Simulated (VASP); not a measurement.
Input of a VASP 6.6.1 run:

Contents of INCAR:

```
SYSTEM = In2Bi
PREC = Accurate ; ENCUT = 600
EDIFF = 1E-7 ; ISMEAR = 1
SIGMA = 0.1 ; LREAL = .FALSE.
LASPH = .TRUE. ; NELM = 80
ALGO = Normal ; ISIF = 3
LWAVE = .FALSE. ; LCHARG = .FALSE.
METAGGA = R2SCAN ; LMIXTAU = .TRUE.
IBRION = 2 ; NSW = 90
EDIFFG = -0.005 ; KPAR = 2
```

The input KPOINTS:

```
Automatic mesh
0
G
  9 9 6
  0 0 0
```

POSCAR

```
In2Bi                                   
1.0
    5.5193659389      0.0000000000      0.0000000000
   -2.7596829695      4.7799111159      0.0000000000
    0.0000000000      0.0000000000      6.5843587981
  In              Bi            
     4     2
Direct
     0.0000000000000000    0.0000000000000000    0.0000000000000000
     0.0000000000000000    0.0000000000000000    0.5000000000000000
     0.3333333332999970    0.6666666667000030    0.7500000000000000
     0.6666666667000030    0.3333333332999970    0.2500000000000000
     0.3333333332999970    0.6666666667000030    0.2500000000000000
     0.6666666667000030    0.3333333332999970    0.7500000000000000
```

Potentials or basis: VASP PAW PBE potentials, release 64 (In_d, Bi_d).

The run is started by

```sh
$ cat potpaw_PBE.64/In_d/POTCAR potpaw_PBE.64/Bi_d/POTCAR > POTCAR
$ mpirun -np 2 vasp_std > vasp.out
```

(1) What does it give for the space group after relaxing (to 0.05 Å)?

(2) Estimate the relaxed volume.

Results:

(1) P6_3/mmc (No. 194).

(2) 28.97 Å³/atom.

Caveat: the PAW data sets were made with another functional, which shifts forces and pressure a little.

Time and hardware: the r2SCAN cell relaxation behind this (6 atoms in its input) needed 95 min of wall time on 2 MPI ranks of Intel Xeon Platinum 8259CL (Skylake/Cascade Lake). The host was shared, so the time is rough.
